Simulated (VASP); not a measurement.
# NbP: accuracy against cost in the k-mesh and plane-wave cutoff, part 3 of 3

A convergence test on NbP: the k-mesh and plane-wave cutoff. The series runs use LDA. The start is a computed cell from the Materials Project.

VASP 6.6.1; LDA; plane waves and PAW (Nb_sv, P).

Still holding for the runs below: Spin-orbit coupling is off here; it would split degenerate levels.

So far. Step 14 (Plane-wave cutoff: ENCUT = 290): Against the run before the energy moves by +8.07 meV an atom and the pressure by +2.39 GPa, after 13 cycles in 3.8 s.

### Step 15. Plane-wave cutoff: ENCUT = 340

INCAR reads:

```
SYSTEM = NbP
PREC = Accurate
ENCUT = 340
EDIFF = 1E-06
NELM = 100
ISMEAR = -1
SIGMA = 0.05
LREAL = .FALSE.
ALGO = Normal
GGA = CA
NBANDS = 24
LASPH = .TRUE.
LORBIT = 11
LWAVE = .FALSE.
LCHARG = .FALSE.
KPAR = 4
ISIF = 2
```

POSCAR reads:

```
NbP
1.0
    0.0000000000     -3.3498465088      0.0000000000
   -3.3498465088      0.0000000000      0.0000000000
    1.6749232544     -1.6749232544     -5.7401081759
Nb P
2 2
Direct
    0.7498808000      0.2501192000      0.5002384000
    0.4998808000      0.0001192000      0.0002384000
    0.3327477700      0.6672522300      0.3345044600
    0.0827477800      0.4172522200      0.8345044400
```

KPOINTS reads:

```
Automatic mesh
0
Gamma
7 7 7
0 0 0
```

PAW data sets: Nb_sv and P (PBE family, release 64).

The run is started by

```bash
mpirun -np 4 vasp_std
```

The log of the run:

```text
[... set-up lines as in an earlier step ...]
 entering main loop
       N       E                     dE             d eps       ncg     rms          rms(c)
DAV:   1     0.253819545712E+03    0.25382E+03   -0.15795E+04  1952   0.109E+03
DAV:   2    -0.188611565843E+02   -0.27268E+03   -0.26666E+03  2368   0.420E+02
DAV:   3    -0.405945204358E+02   -0.21733E+02   -0.21516E+02  3664   0.862E+01
DAV:   4    -0.415265587998E+02   -0.93204E+00   -0.93005E+00  2688   0.164E+01
[...]
DAV:  11    -0.390051703378E+02    0.11694E-04   -0.82730E-05  2576   0.739E-02    0.188E-02
DAV:  12    -0.390051692595E+02    0.10783E-05   -0.56666E-06  2632   0.222E-02    0.468E-03
DAV:  13    -0.390051692542E+02    0.52560E-08   -0.22375E-07  1864   0.431E-03
   1 F= -.39005169E+02 E0= -.39001117E+02  d E =-.810387E-02
```

Wall time 4.2 s (4 MPI ranks of Intel Xeon 6975P-C (Granite Rapids), shared host); peak memory 0.56 GiB.

From OUTCAR (step 15):

```text
  Total       -3.6487415     -3.6487415     -3.6076154      0.0000000      0.0000000      0.0000000
  in kB      -90.7577630    -90.7577630    -89.7348054      0.0000000      0.0000000      0.0000000
  external PRESSURE =     -90.4167772 kB  Pullay stress =       0.0000000 kB

 POSITION                                       TOTAL-FORCE (eV/Angst)
 -----------------------------------------------------------------------------------
      0.00000     -3.34985     -2.87142        -0.000000      0.000000      0.025484
      0.00000     -1.67492     -0.00137        -0.000000      0.000000      0.025484
     -1.67492     -1.67492     -1.92009         0.000000     -0.000000     -0.025484
      0.00000     -1.67492     -4.79015         0.000000     -0.000000     -0.025484
 -----------------------------------------------------------------------------------
    total drift:                                0.000007     -0.000008      0.000303

  FREE ENERGIE OF THE ION-ELECTRON SYSTEM (eV)
  ---------------------------------------------------
  free  energy   TOTEN  =       -39.0051692542 eV

  energy  without entropy=      -38.9970653833  energy(sigma->0) =      -39.00111732

[... 1 part as in an earlier step ...]

[... 2 further parts left out ...]
[key lines of the parts left out:]
E-fermi :  10.3349
```

Against the run before the energy moves by -0.52 meV an atom and the pressure by +0.60 GPa, after 13 cycles in 4.2 s.

### Step 16. Plane-wave cutoff: ENCUT = 380

INCAR, as its differences from that of step 15:

```diff
@@ -2,3 +2,3 @@
 PREC = Accurate
-ENCUT = 340
+ENCUT = 380
 EDIFF = 1E-06
```

POSCAR is that of step 15.

KPOINTS is that of step 15.

The run is started by

```bash
mpirun -np 4 vasp_std
```

The log of the run:

```text
[... set-up lines as in an earlier step ...]
 entering main loop
       N       E                     dE             d eps       ncg     rms          rms(c)
DAV:   1     0.271771791091E+03    0.27177E+03   -0.16670E+04  1944   0.118E+03
DAV:   2    -0.174665377803E+02   -0.28924E+03   -0.28318E+03  2320   0.442E+02
DAV:   3    -0.405096645278E+02   -0.23043E+02   -0.22848E+02  3648   0.906E+01
DAV:   4    -0.415244678536E+02   -0.10148E+01   -0.10125E+01  2752   0.172E+01
[...]
DAV:  11    -0.390067379163E+02    0.15324E-04   -0.10373E-04  2584   0.772E-02    0.190E-02
DAV:  12    -0.390067368127E+02    0.11037E-05   -0.59746E-06  2448   0.235E-02    0.431E-03
DAV:  13    -0.390067368056E+02    0.70936E-08   -0.29439E-07  1872   0.507E-03
   1 F= -.39006737E+02 E0= -.39002689E+02  d E =-.809628E-02
```

It took 4.2 s on 4 MPI ranks; peak memory 0.6 GiB.

From OUTCAR (step 16):

```text
  Total       -3.6377509     -3.6377509     -3.5942385      0.0000000      0.0000000      0.0000000
  in kB      -90.4843860    -90.4843860    -89.4020720      0.0000000      0.0000000      0.0000000
  external PRESSURE =     -90.1236147 kB  Pullay stress =       0.0000000 kB

 POSITION                                       TOTAL-FORCE (eV/Angst)
 -----------------------------------------------------------------------------------
      0.00000     -3.34985     -2.87142         0.000000     -0.000000      0.025097
      0.00000     -1.67492     -0.00137         0.000000     -0.000000      0.025097
     -1.67492     -1.67492     -1.92009        -0.000000      0.000000     -0.025097
      0.00000     -1.67492     -4.79015        -0.000000      0.000000     -0.025097
 -----------------------------------------------------------------------------------
    total drift:                               -0.000002      0.000002      0.000468

  FREE ENERGIE OF THE ION-ELECTRON SYSTEM (eV)
  ---------------------------------------------------
  free  energy   TOTEN  =       -39.0067368056 eV

  energy  without entropy=      -38.9986405227  energy(sigma->0) =      -39.00268866

[... 1 part as in an earlier step ...]

[... 2 further parts left out ...]
[key lines of the parts left out:]
E-fermi :  10.3338
```

Against the run before the energy moves by -0.39 meV an atom and the pressure by +0.03 GPa, after 13 cycles in 4.2 s.

### Step 17. Plane-wave cutoff: ENCUT = 470

INCAR, as its differences from that of step 16:

```diff
@@ -2,3 +2,3 @@
 PREC = Accurate
-ENCUT = 380
+ENCUT = 470
 EDIFF = 1E-06
```

POSCAR is that of step 16.

KPOINTS is that of step 16.

The run is started by

```bash
mpirun -np 4 vasp_std
```

The log of the run:

```text
[... set-up lines as in an earlier step ...]
 entering main loop
       N       E                     dE             d eps       ncg     rms          rms(c)
DAV:   1     0.321364640469E+03    0.32136E+03   -0.18320E+04  1920   0.138E+03
DAV:   2    -0.133738244031E+02   -0.33474E+03   -0.32663E+03  2312   0.509E+02
DAV:   3    -0.399544280404E+02   -0.26581E+02   -0.26251E+02  3544   0.105E+02
DAV:   4    -0.415125197383E+02   -0.15581E+01   -0.15530E+01  2856   0.217E+01
[...]
DAV:  10    -0.390060922716E+02   -0.87390E-04   -0.13966E-03  2584   0.358E-01    0.366E-02
DAV:  11    -0.390060801618E+02    0.12110E-04   -0.98871E-05  2752   0.756E-02    0.171E-02
DAV:  12    -0.390060792572E+02    0.90459E-06   -0.76348E-06  2832   0.258E-02
   1 F= -.39006079E+02 E0= -.39002028E+02  d E =-.810321E-02
```

Wall time 5 s (4 MPI ranks); peak memory 0.66 GiB.

From OUTCAR (step 17):

```text
  Total       -3.5759993     -3.5759993     -3.5300571      0.0000000      0.0000000      0.0000000
  in kB      -88.9483945    -88.9483945    -87.8056411      0.0000000      0.0000000      0.0000000
  external PRESSURE =     -88.5674767 kB  Pullay stress =       0.0000000 kB

 POSITION                                       TOTAL-FORCE (eV/Angst)
 -----------------------------------------------------------------------------------
      0.00000     -3.34985     -2.87142        -0.000000      0.000000      0.024829
      0.00000     -1.67492     -0.00137        -0.000000      0.000000      0.024829
     -1.67492     -1.67492     -1.92009         0.000000     -0.000000     -0.024829
      0.00000     -1.67492     -4.79015         0.000000     -0.000000     -0.024829
 -----------------------------------------------------------------------------------
    total drift:                               -0.000001      0.000001      0.000623

  FREE ENERGIE OF THE ION-ELECTRON SYSTEM (eV)
  ---------------------------------------------------
  free  energy   TOTEN  =       -39.0060792572 eV

  energy  without entropy=      -38.9979760429  energy(sigma->0) =      -39.00202765

[... 1 part as in an earlier step ...]

[... 2 further parts left out ...]
[key lines of the parts left out:]
E-fermi :  10.3312
```

Against the run before the energy moves by +0.17 meV an atom and the pressure by +0.16 GPa, after 12 cycles in 5 s.

### Step 18. Plane-wave cutoff: ENCUT = 590

INCAR, as its differences from that of step 17:

```diff
@@ -2,3 +2,3 @@
 PREC = Accurate
-ENCUT = 470
+ENCUT = 590
 EDIFF = 1E-06
```

POSCAR is that of step 17.

KPOINTS is that of step 17.

The run is started by

```bash
mpirun -np 4 vasp_std
```

The log of the run:

```text
[... set-up lines as in an earlier step ...]
 entering main loop
       N       E                     dE             d eps       ncg     rms          rms(c)
DAV:   1     0.378567127975E+03    0.37857E+03   -0.20680E+04  1920   0.165E+03
DAV:   2    -0.854912641608E+01   -0.38712E+03   -0.37779E+03  2256   0.575E+02
DAV:   3    -0.395391673665E+02   -0.30990E+02   -0.30595E+02  3472   0.120E+02
DAV:   4    -0.414914210528E+02   -0.19523E+01   -0.19445E+01  2912   0.250E+01
[...]
DAV:  10    -0.390059252589E+02   -0.95625E-04   -0.14691E-03  2640   0.359E-01    0.318E-02
DAV:  11    -0.390059177495E+02    0.75094E-05   -0.90776E-05  2720   0.790E-02    0.151E-02
DAV:  12    -0.390059169256E+02    0.82385E-06   -0.76918E-06  2800   0.245E-02
   1 F= -.39005917E+02 E0= -.39001865E+02  d E =-.810337E-02
```

Elapsed: 8 s, on 4 MPI ranks; peak memory 0.79 GiB.

Parts of OUTCAR (step 18):

```text
  Total       -3.5340598     -3.5340598     -3.4864134      0.0000000      0.0000000      0.0000000
  in kB      -87.9052024    -87.9052024    -86.7200592      0.0000000      0.0000000      0.0000000
  external PRESSURE =     -87.5101547 kB  Pullay stress =       0.0000000 kB

 POSITION                                       TOTAL-FORCE (eV/Angst)
 -----------------------------------------------------------------------------------
      0.00000     -3.34985     -2.87142         0.000000     -0.000000      0.024682
      0.00000     -1.67492     -0.00137         0.000000     -0.000000      0.024682
     -1.67492     -1.67492     -1.92009        -0.000000      0.000000     -0.024682
      0.00000     -1.67492     -4.79015        -0.000000      0.000000     -0.024682
 -----------------------------------------------------------------------------------
    total drift:                               -0.000002      0.000002      0.000591

  FREE ENERGIE OF THE ION-ELECTRON SYSTEM (eV)
  ---------------------------------------------------
  free  energy   TOTEN  =       -39.0059169256 eV

  energy  without entropy=      -38.9978135564  energy(sigma->0) =      -39.00186524

[... 1 part as in an earlier step ...]

[... 2 further parts left out ...]
[key lines of the parts left out:]
E-fermi :  10.3304
```

Against the run before the energy moves by +0.04 meV an atom and the pressure by +0.11 GPa, after 12 cycles in 8 s.

### Step 19. The plane-wave cutoff series as a table

This step: convergence of LDA results with the cutoff; plane waves and PAW (VASP 6.6.1).

This step runs nothing: it gathers the runs above.

Differences are taken from the run with ENCUT = 590. Results of the series, by row:

| setting | status | energy less the reference (meV/atom) | pressure (GPa) | largest force difference (meV/Å) | gap (eV) | SCF cycles | wall time (s) |
| --- | --- | --- | --- | --- | --- | --- | --- |
| ENCUT = 180 | converged | 334.4 | -100.2 | 64.73 | 0.0565 | 13 | 2.2 |
| ENCUT = 220 | converged | 86.24 | -31.84 | 5.732 | 0 | 13 | 2.4 |
| ENCUT = 260 | converged | -7.363 | -12.03 | 2.062 | 0.0451 | 13 | 3.4 |
| ENCUT = 290 | converged | 0.7087 | -9.645 | 2.527 | 0.048 | 13 | 3.8 |
| ENCUT = 340 | converged | 0.187 | -9.042 | 0.802 | 0.0471 | 13 | 4.2 |
| ENCUT = 380 | converged | -0.2059 | -9.012 | 0.415 | 0.0471 | 13 | 4.2 |
| ENCUT = 470 | converged | -0.0406 | -8.857 | 0.147 | 0.0467 | 12 | 5 |
| ENCUT = 590 | converged | 0 | -8.751 | 0 | 0.0467 | 12 | 8 |

### Step 20. What came out

- k-mesh from which the energy stays within 10 meV/atom of the reference: 6 6 6
- k-mesh from which the energy stays within 1 meV/atom of the reference: none before the reference itself
- k-mesh from which the pressure stays within 0.2 GPa of the reference: 6 6 6
- spread of the pressure over the k-mesh: 3.70 GPa
- spread of the energy over the k-mesh: 225 meV/atom
- plane-wave cutoff from which the energy stays within 10 meV/atom of the reference: ENCUT = 260
- plane-wave cutoff from which the energy stays within 1 meV/atom of the reference: ENCUT = 290
- plane-wave cutoff from which the pressure stays within 0.2 GPa of the reference: ENCUT = 470
- spread of the pressure over the plane-wave cutoff: 91.4 GPa
- spread of the energy over the plane-wave cutoff: 342 meV/atom

In words: No run before the reference (13 13 13) settles within 1 meV an atom of it; the nearest step is off by +1.2 meV an atom, +0.02 GPa, 2.2 meV/Å in forces. The pressure holds within 0.2 GPa from 6 6 6 on. A metal's Fermi surface slows this convergence. The gap in the table jumps with the points that each mesh happens to hold, and is no measure of convergence. From ENCUT = 290 on, the energy stays within 1 meV an atom of the reference, at 48 % of its time. The pressure holds within 0.2 GPa from ENCUT = 470 on. These cutoffs are 0.6 to 2 times the default of the data sets, about 290 eV; at the default the run is off by +0.7 meV an atom, -0.89 GPa, 2.5 meV/Å in forces, and at 1.3 times by -0.2 meV an atom, -0.26 GPa, 0.4 meV/Å in forces. Energy differences between like cells converge faster than these totals. Differences are taken from the run with 13 13 13, which is itself not the exact limit. The runs at 2 2 2; 3 3 3; 4 4 4 are over 30 meV an atom or 2 GPa off and describe the material poorly. The runs at ENCUT = 180; ENCUT = 220; ENCUT = 260 are over 30 meV an atom or 2 GPa off and describe the material poorly.

[Lines on the potential files, build, host, timing and source positions are cut from VASP's logs without a mark.]

[Logs are printed without paths, hosts, clocks, repeated set-up lines and the standing remarks that a program may print on its own settings, such as how far it seeks lower states.]

[Hosts, paths, dates, database ids (printed as entryN), source tags and the programs' standing remarks are cut or masked in the printed files.]

[A measured line is paired with the nearest computed mode of its activity, which favours agreement.]

[In band tables of VASP the shares of atoms and orbitals are scaled to a sum of 1 inside the atoms' spheres.]
